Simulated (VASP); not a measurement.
# CeZn2Ni (P4/mmm) in VASP: further runs, part 2 of 2

VASP 6.6.1. The steps go on from the part before.

**4. Band structure, PBEsol, collinear spin, ferromagnetic start**

POSCAR

```
CeZn2Ni
1.0
    3.8643900000      0.0000000000      0.0000000000
    0.0000000000      3.8643900000      0.0000000000
    0.0000000000      0.0000000000      4.9192680000
Ce Zn Ni
1 2 1
Direct
    0.0000000000      0.0000000000      0.0000000000
    0.0000000000      0.5000000000      0.5000000000
    0.5000000000      0.0000000000      0.5000000000
    0.5000000000      0.5000000000      0.0000000000
```

INCAR.step1

```
  PREC = Accurate
  ENCUT = 520
  EDIFF = 1E-6
  ISMEAR = -1
  SIGMA = 0.05
  LREAL = F
  LASPH = T
  NELM = 100
  ALGO = Normal
  ISIF = 2
  LWAVE = F
  LCHARG = T
  ISPIN = 2
  MAGMOM = 1 0 0 1
  LORBIT = 11
  LMAXMIX = 6
  GGA = PS
```

KPOINTS.step1

```
Automatic mesh
0
Gamma
  5 5 5
```

INCAR.step2

```
  PREC = Accurate
  ENCUT = 520
  EDIFF = 1E-6
  ISMEAR = 0
  SIGMA = 0.05
  LREAL = F
  LASPH = T
  NELM = 100
  ALGO = Normal
  ISIF = 2
  LWAVE = F
  LCHARG = F
  ISPIN = 2
  MAGMOM = 1 0 0 1
  LORBIT = 11
  LMAXMIX = 6
  GGA = PS
  ICHARG = 11
```

KPOINTS.step2

```
path GXMGZRAZ,XR,MA
15
line-mode
reciprocal
 0.0000000000  0.0000000000  0.0000000000  G
 0.0000000000  0.5000000000  0.0000000000  X

 0.0000000000  0.5000000000  0.0000000000  X
 0.5000000000  0.5000000000  0.0000000000  M

 0.5000000000  0.5000000000  0.0000000000  M
 0.0000000000  0.0000000000  0.0000000000  G

 0.0000000000  0.0000000000  0.0000000000  G
 0.0000000000  0.0000000000  0.5000000000  Z

 0.0000000000  0.0000000000  0.5000000000  Z
 0.0000000000  0.5000000000  0.5000000000  R

 0.0000000000  0.5000000000  0.5000000000  R
 0.5000000000  0.5000000000  0.5000000000  A

 0.5000000000  0.5000000000  0.5000000000  A
 0.0000000000  0.0000000000  0.5000000000  Z

 0.0000000000  0.5000000000  0.0000000000  X
 0.0000000000  0.5000000000  0.5000000000  R

 0.5000000000  0.5000000000  0.0000000000  M
 0.5000000000  0.5000000000  0.5000000000  A
```

Potentials or basis: VASP PAW PBE potentials, release 64 (Ce, Zn, Ni).

Launch:

```
$ cat potpaw_PBE.64/Ce/POTCAR potpaw_PBE.64/Zn/POTCAR potpaw_PBE.64/Ni/POTCAR > POTCAR
$ cp INCAR.step1 INCAR
$ cp KPOINTS.step1 KPOINTS
$ mpirun -np 1 vasp_std > vasp.out
$ cp INCAR.step2 INCAR
$ cp KPOINTS.step2 KPOINTS
$ mpirun -np 1 vasp_std > vasp.out
```

OUTCAR:

```text
PREC = Accurate
   ENCUT = 520
   EDIFF = 1E-6
   ISMEAR = 0
   LREAL = F
   LASPH = T
   NELM = 100
   ISIF = 2
   ISPIN = 2
   LORBIT = 11
   GGA = PS
   ICHARG = 11

 ion  position               nearest neighbor table
   1  0.000  0.000  0.000-   4 2.73   4 2.73   4 2.73   4 2.73
   2  0.000  0.500  0.500-   3 2.73   3 2.73   3 2.73   3 2.73
   3  0.500  0.000  0.500-   2 2.73   2 2.73   2 2.73   2 2.73
   4  0.500  0.500  0.000-   1 2.73   1 2.73   1 2.73   1 2.73

  LATTYP: Found a simple tetragonal cell.
 ALAT       =     3.8643900000
 C/A-ratio  =     1.2729740011

  Lattice vectors:

 A1 = (   3.8643900000,   0.0000000000,   0.0000000000)
 A2 = (   0.0000000000,   3.8643900000,   0.0000000000)
 A3 = (   0.0000000000,   0.0000000000,   4.9192680000)

[... 1689 lines left out ...]
------------------------ aborting loop because EDIFF is reached ----------------------------------------

  FORCE on cell =-STRESS in cart. coord.  units (eV):
  Direction    XX          YY          ZZ          XY          YZ          ZX
  --------------------------------------------------------------------------------------
  -------------------------------------------------------------------------------------
  Total        0.0802864      0.0802864      1.8851233      0.0000000      0.0000000     -0.0000000
  in kB        1.7510169      1.7510169     41.1138315      0.0000000      0.0000000     -0.0000000
  external PRESSURE =      14.8719551 kB  Pullay stress =       0.0000000 kB

 VOLUME and BASIS-vectors are now :
 -----------------------------------------------------------------------------
  energy-cutoff  :      520.00
  volume of cell :       73.46
      direct lattice vectors                 reciprocal lattice vectors
     3.864390000  0.000000000  0.000000000     0.258773053  0.000000000  0.000000000
     0.000000000  3.864390000  0.000000000     0.000000000  0.258773053  0.000000000
     0.000000000  0.000000000  4.919268000     0.000000000  0.000000000  0.203282277

 POSITION                                       TOTAL-FORCE (eV/Angst)
 -----------------------------------------------------------------------------------
      0.00000      0.00000      0.00000         0.000000      0.000000      0.000000
      0.00000      1.93220      2.45963         0.000000      0.000000      0.000000
      1.93220      0.00000      2.45963         0.000000      0.000000      0.000000
      1.93220      1.93220      0.00000         0.000000      0.000000      0.000000
 -----------------------------------------------------------------------------------
    total drift:                                0.000000      0.000000     -0.000000

  FREE ENERGIE OF THE ION-ELECTRON SYSTEM (eV)
  ---------------------------------------------------
  free  energy   TOTEN  =       -16.4404268194 eV

  energy  without entropy=      -16.4335393016  energy(sigma->0) =      -16.43698306

 total charge

# of ion       s       p       d       f       tot
--------------------------------------------------
    1        2.053   5.633   1.064   0.969   9.720
    2        0.680   0.355   9.727   0.000  10.762
    3        0.680   0.355   9.727   0.000  10.762
    4        0.565   0.241   8.365   0.000   9.170
--------------------------------------------------
tot          3.979   6.583  28.883   0.969  40.414

 magnetization (x)

# of ion       s       p       d       f       tot
--------------------------------------------------
    1       -0.000   0.000  -0.001  -0.026  -0.027
    2       -0.000   0.000  -0.000   0.000  -0.000
    3       -0.000   0.000  -0.000   0.000  -0.000
    4       -0.000  -0.000   0.003   0.000   0.002
--------------------------------------------------
tot         -0.000  -0.000   0.001  -0.026  -0.025
```

OSZICAR.step1:

```text
N       E                     dE             d eps       ncg     rms          rms(c)
DAV:   1     0.322841926232E+03    0.32284E+03   -0.20987E+04  2016   0.236E+03
[... 22 lines left out ...]
DAV:  24    -0.160896069968E+02    0.84549E-03   -0.18015E-03  3480   0.220E-01    0.220E-01
DAV:  25    -0.160894492613E+02    0.15774E-03   -0.21614E-04  3388   0.779E-02    0.159E-01
DAV:  26    -0.160893745830E+02    0.74678E-04   -0.69998E-05  3452   0.432E-02    0.123E-01
DAV:  27    -0.160892952231E+02    0.79360E-04   -0.16465E-04  3164   0.708E-02    0.689E-02
DAV:  28    -0.160892770312E+02    0.18192E-04   -0.38558E-05  3256   0.328E-02    0.417E-02
DAV:  29    -0.160892697347E+02    0.72965E-05   -0.22360E-05  2852   0.228E-02    0.289E-02
DAV:  30    -0.160892693633E+02    0.37137E-06   -0.86931E-06  2532   0.154E-02
   1 F= -.16089269E+02 E0= -.16065402E+02  d E =-.477350E-01  mag=    -0.0254
```

Wall time 12 min (1 thread of Intel Xeon Platinum 8488C (Sapphire Rapids), shared host); peak memory 0.58 GiB.

What came out:

```
Band gap along the path : none (metal or under the smearing width)
Net moment              : -0.03 μB per cell
```

Levels at the corners of the path, in eV from the Fermi level:
Spin up:
```
point  band 20  band 21  band 22  band 23  band 24  band 25  band 26  band 27
    Γ    -1.80    -0.64    -0.49     0.13     0.21     0.21     0.26     0.26
    X    -1.78    -1.44    -1.33    -0.61     0.10     0.34     0.37     0.50
    X    -1.78    -1.44    -1.33    -0.61     0.10     0.34     0.37     0.50
    M    -2.08    -1.87    -1.87    -1.83     0.19     0.29     0.29     0.46
    M    -2.08    -1.87    -1.87    -1.83     0.19     0.29     0.29     0.47
    Γ    -1.80    -0.64    -0.49     0.13     0.21     0.21     0.26     0.26
    Γ    -1.80    -0.64    -0.49     0.13     0.21     0.21     0.26     0.26
    Z    -2.10    -1.92     0.04     0.22     0.27     0.27     0.42     0.46
    Z    -2.10    -1.92     0.04     0.22     0.27     0.27     0.42     0.46
    R    -1.85    -1.64    -1.40    -0.86     0.35     0.38     0.48     0.52
    R    -1.85    -1.64    -1.40    -0.86     0.35     0.38     0.48     0.52
    A    -1.82    -1.32    -0.82    -0.69    -0.69     0.26     0.26     0.34
    A    -1.82    -1.32    -0.82    -0.69    -0.69     0.26     0.27     0.34
    Z    -2.10    -1.92     0.04     0.22     0.27     0.27     0.42     0.46
    X    -1.78    -1.44    -1.33    -0.61     0.10     0.34     0.37     0.50
    R    -1.85    -1.64    -1.40    -0.86     0.35     0.38     0.48     0.52
    M    -2.08    -1.87    -1.87    -1.83     0.19     0.29     0.29     0.46
    A    -1.82    -1.32    -0.82    -0.69    -0.69     0.26     0.26     0.34
```
Spin down:
| point | band 21 | band 22 | band 23 | band 24 | band 25 | band 26 |
| --- | --- | --- | --- | --- | --- | --- |
| Γ | -0.64 | -0.49 | 0.12 | 0.20 | 0.20 | 0.24 |
| X | -1.44 | -1.33 | -0.62 | 0.09 | 0.32 | 0.36 |
| X | -1.44 | -1.33 | -0.62 | 0.09 | 0.32 | 0.36 |
| M | -1.87 | -1.87 | -1.83 | 0.18 | 0.28 | 0.28 |
| M | -1.87 | -1.87 | -1.83 | 0.18 | 0.28 | 0.28 |
| Γ | -0.64 | -0.49 | 0.12 | 0.20 | 0.20 | 0.24 |
| Γ | -0.64 | -0.49 | 0.12 | 0.20 | 0.20 | 0.24 |
| Z | -1.92 | 0.03 | 0.21 | 0.26 | 0.26 | 0.41 |
| Z | -1.92 | 0.03 | 0.21 | 0.26 | 0.26 | 0.41 |
| R | -1.64 | -1.40 | -0.86 | 0.34 | 0.37 | 0.46 |
| R | -1.64 | -1.40 | -0.86 | 0.34 | 0.37 | 0.46 |
| A | -1.32 | -0.82 | -0.69 | -0.69 | 0.25 | 0.25 |
| A | -1.32 | -0.82 | -0.69 | -0.69 | 0.25 | 0.25 |
| Z | -1.92 | 0.03 | 0.21 | 0.26 | 0.26 | 0.41 |
| X | -1.44 | -1.33 | -0.62 | 0.09 | 0.32 | 0.36 |
| R | -1.64 | -1.40 | -0.86 | 0.34 | 0.37 | 0.46 |
| M | -1.87 | -1.87 | -1.83 | 0.18 | 0.28 | 0.28 |
| A | -1.32 | -0.82 | -0.69 | -0.69 | 0.25 | 0.25 |

Caveat: the log is that of the step along the path at fixed density, whose energy, stress, charges and moments have no meaning; the magnetic or orbital state may not be the lowest; the PAW data sets were made with another functional, which shifts forces and pressure a little; spin-orbit coupling is left out, which moves the levels of the heavy elements; without U or exact exchange the f levels are misplaced, which can close gaps and shift moments and volumes.

**5. Band structure, RPBE, collinear spin, ferromagnetic start**

POSCAR is that of step 4.

INCAR.step1, as its differences from that of step 4:

```diff
@@ -16,2 +16,2 @@
   LMAXMIX = 6
-  GGA = PS
+  GGA = RP
```

KPOINTS.step1 is that of step 4.

INCAR.step2, as its differences from that of step 4:

```diff
@@ -16,3 +16,3 @@
   LMAXMIX = 6
-  GGA = PS
+  GGA = RP
   ICHARG = 11
```

KPOINTS.step2 is that of step 4.

Potentials or basis: VASP PAW PBE potentials, release 64 (Ce, Zn, Ni).

Launch:

```
$ cat potpaw_PBE.64/Ce/POTCAR potpaw_PBE.64/Zn/POTCAR potpaw_PBE.64/Ni/POTCAR > POTCAR
$ cp INCAR.step1 INCAR
$ cp KPOINTS.step1 KPOINTS
$ mpirun -np 1 vasp_std > vasp.out
$ cp INCAR.step2 INCAR
$ cp KPOINTS.step2 KPOINTS
$ mpirun -np 1 vasp_std > vasp.out
```

OUTCAR:

```text
PREC = Accurate
   ENCUT = 520
   EDIFF = 1E-6
   ISMEAR = 0
   LREAL = F
   LASPH = T
   NELM = 100
   ISIF = 2
   ISPIN = 2
   LORBIT = 11
   GGA = RP
   ICHARG = 11

 ion  position               nearest neighbor table
   1  0.000  0.000  0.000-   4 2.73   4 2.73   4 2.73   4 2.73
   2  0.000  0.500  0.500-   3 2.73   3 2.73   3 2.73   3 2.73
   3  0.500  0.000  0.500-   2 2.73   2 2.73   2 2.73   2 2.73
   4  0.500  0.500  0.000-   1 2.73   1 2.73   1 2.73   1 2.73

  LATTYP: Found a simple tetragonal cell.
 ALAT       =     3.8643900000
 C/A-ratio  =     1.2729740011

  Lattice vectors:

 A1 = (   3.8643900000,   0.0000000000,   0.0000000000)
 A2 = (   0.0000000000,   3.8643900000,   0.0000000000)
 A3 = (   0.0000000000,   0.0000000000,   4.9192680000)

[... 1689 lines left out ...]
------------------------ aborting loop because EDIFF is reached ----------------------------------------

  FORCE on cell =-STRESS in cart. coord.  units (eV):
  Direction    XX          YY          ZZ          XY          YZ          ZX
  --------------------------------------------------------------------------------------
  -------------------------------------------------------------------------------------
  Total        3.6944715      3.6944715      4.9791579      0.0000000     -0.0000000      0.0000000
  in kB       80.5750374     80.5750374    108.5935665      0.0000000     -0.0000000      0.0000000
  external PRESSURE =      89.9145471 kB  Pullay stress =       0.0000000 kB

 VOLUME and BASIS-vectors are now :
 -----------------------------------------------------------------------------
  energy-cutoff  :      520.00
  volume of cell :       73.46
      direct lattice vectors                 reciprocal lattice vectors
     3.864390000  0.000000000  0.000000000     0.258773053  0.000000000  0.000000000
     0.000000000  3.864390000  0.000000000     0.000000000  0.258773053  0.000000000
     0.000000000  0.000000000  4.919268000     0.000000000  0.000000000  0.203282277

 POSITION                                       TOTAL-FORCE (eV/Angst)
 -----------------------------------------------------------------------------------
      0.00000      0.00000      0.00000         0.000000      0.000000      0.000000
      0.00000      1.93220      2.45963         0.000000      0.000000      0.000000
      1.93220      0.00000      2.45963         0.000000      0.000000      0.000000
      1.93220      1.93220      0.00000         0.000000      0.000000      0.000000
 -----------------------------------------------------------------------------------
    total drift:                                0.000000      0.000000     -0.000000

  FREE ENERGIE OF THE ION-ELECTRON SYSTEM (eV)
  ---------------------------------------------------
  free  energy   TOTEN  =       -12.7723846233 eV

  energy  without entropy=      -12.7654663045  energy(sigma->0) =      -12.76892546

 total charge

# of ion       s       p       d       f       tot
--------------------------------------------------
    1        2.068   5.660   1.066   0.973   9.767
    2        0.671   0.351   9.726   0.000  10.749
    3        0.671   0.351   9.726   0.000  10.749
    4        0.558   0.239   8.366   0.000   9.162
--------------------------------------------------
tot          3.968   6.602  28.884   0.973  40.427

 magnetization (x)

# of ion       s       p       d       f       tot
--------------------------------------------------
    1       -0.000   0.000  -0.001  -0.025  -0.026
    2       -0.000   0.000  -0.000   0.000  -0.000
    3       -0.000   0.000  -0.000   0.000  -0.000
    4       -0.000  -0.000   0.003   0.000   0.002
--------------------------------------------------
tot         -0.000  -0.000   0.001  -0.025  -0.024
```

It took 9.9 min on 1 thread of Intel Xeon Platinum 8488C (Sapphire Rapids), shared host; peak memory 0.58 GiB.

What came out:

| Property | Result |
| --- | --- |
| Band gap along the path | none (metal or under the smearing width) |
| Net moment | -0.03 μB per cell |

Levels at the corners of the path, in eV from the Fermi level:
Spin up:
```csv
point,band 20,band 21,band 22,band 23,band 24,band 25,band 26,band 27
Γ,-1.80,-0.65,-0.50,0.14,0.21,0.21,0.25,0.25
X,-1.78,-1.45,-1.32,-0.61,0.11,0.34,0.37,0.49
X,-1.78,-1.45,-1.32,-0.61,0.11,0.34,0.37,0.49
M,-2.09,-1.84,-1.84,-1.82,0.19,0.29,0.29,0.45
M,-2.09,-1.84,-1.84,-1.82,0.19,0.29,0.29,0.47
Γ,-1.80,-0.65,-0.50,0.14,0.21,0.21,0.25,0.25
Γ,-1.80,-0.65,-0.50,0.14,0.21,0.21,0.25,0.25
Z,-2.10,-1.93,0.04,0.22,0.27,0.27,0.42,0.46
Z,-2.10,-1.93,0.04,0.22,0.27,0.27,0.42,0.46
R,-1.84,-1.65,-1.40,-0.84,0.35,0.38,0.48,0.51
R,-1.84,-1.65,-1.40,-0.84,0.35,0.38,0.48,0.51
A,-1.81,-1.33,-0.83,-0.68,-0.68,0.26,0.26,0.34
A,-1.81,-1.33,-0.83,-0.68,-0.68,0.26,0.27,0.34
Z,-2.10,-1.93,0.04,0.22,0.27,0.27,0.42,0.46
X,-1.78,-1.45,-1.32,-0.61,0.11,0.34,0.37,0.49
R,-1.84,-1.65,-1.40,-0.84,0.35,0.38,0.48,0.51
M,-2.09,-1.84,-1.84,-1.82,0.19,0.29,0.29,0.45
A,-1.81,-1.33,-0.83,-0.68,-0.68,0.26,0.26,0.34
```
Spin down:
```tsv
point	band 21	band 22	band 23	band 24	band 25	band 26
Γ	-0.65	-0.50	0.13	0.20	0.20	0.24
X	-1.45	-1.33	-0.62	0.10	0.33	0.36
X	-1.45	-1.33	-0.62	0.10	0.33	0.36
M	-1.84	-1.84	-1.82	0.17	0.27	0.27
M	-1.84	-1.84	-1.82	0.17	0.27	0.27
Γ	-0.65	-0.50	0.13	0.20	0.20	0.24
Γ	-0.65	-0.50	0.13	0.20	0.20	0.24
Z	-1.93	0.03	0.20	0.26	0.26	0.40
Z	-1.93	0.03	0.20	0.26	0.26	0.40
R	-1.65	-1.40	-0.85	0.34	0.36	0.46
R	-1.65	-1.40	-0.85	0.34	0.36	0.46
A	-1.33	-0.83	-0.68	-0.68	0.25	0.25
A	-1.33	-0.83	-0.68	-0.68	0.25	0.25
Z	-1.93	0.03	0.20	0.26	0.26	0.40
X	-1.45	-1.33	-0.62	0.10	0.33	0.36
R	-1.65	-1.40	-0.85	0.34	0.36	0.46
M	-1.84	-1.84	-1.82	0.17	0.27	0.27
A	-1.33	-0.83	-0.68	-0.68	0.25	0.25
```

Caveat: the log is that of the step along the path at fixed density, whose energy, stress, charges and moments have no meaning; the magnetic or orbital state may not be the lowest; the PAW data sets were made with another functional, which shifts forces and pressure a little; spin-orbit coupling is left out, which moves the levels of the heavy elements; without U or exact exchange the f levels are misplaced, which can close gaps and shift moments and volumes. The state reached can hang on the start; a lower one may exist.

**6. The runs side by side**

| level | potentials or basis | moment (μB) |
| --- | --- | --- |
| LDA | VASP PAW LDA potentials, release 64 (Ce, Zn, Ni) | 0.25 |
| PBE | VASP PAW PBE potentials, release 64 (Ce, Zn, Ni) | 0.29 |
| PBEsol | VASP PAW PBE potentials, release 64 (Ce, Zn, Ni) | 0.03 |
| RPBE | VASP PAW PBE potentials, release 64 (Ce, Zn, Ni) | 0.03 |

Alike in all rows: task band structure; spin collinear, ferromagnetic start; cell as given; k mesh 5 × 5 × 5; cutoff (eV) 520; smearing fermi-dirac 0.05 eV.

Caveats: the magnetic or orbital state may not be the lowest; spin-orbit coupling is left out, which moves the levels of the heavy elements; without U or exact exchange the f levels are misplaced, which can close gaps and shift moments and volumes; the PAW data sets were made with another functional, which shifts forces and pressure a little (some runs).

Total energies depend on the potentials used, so only differences within one code and one set of settings carry meaning.
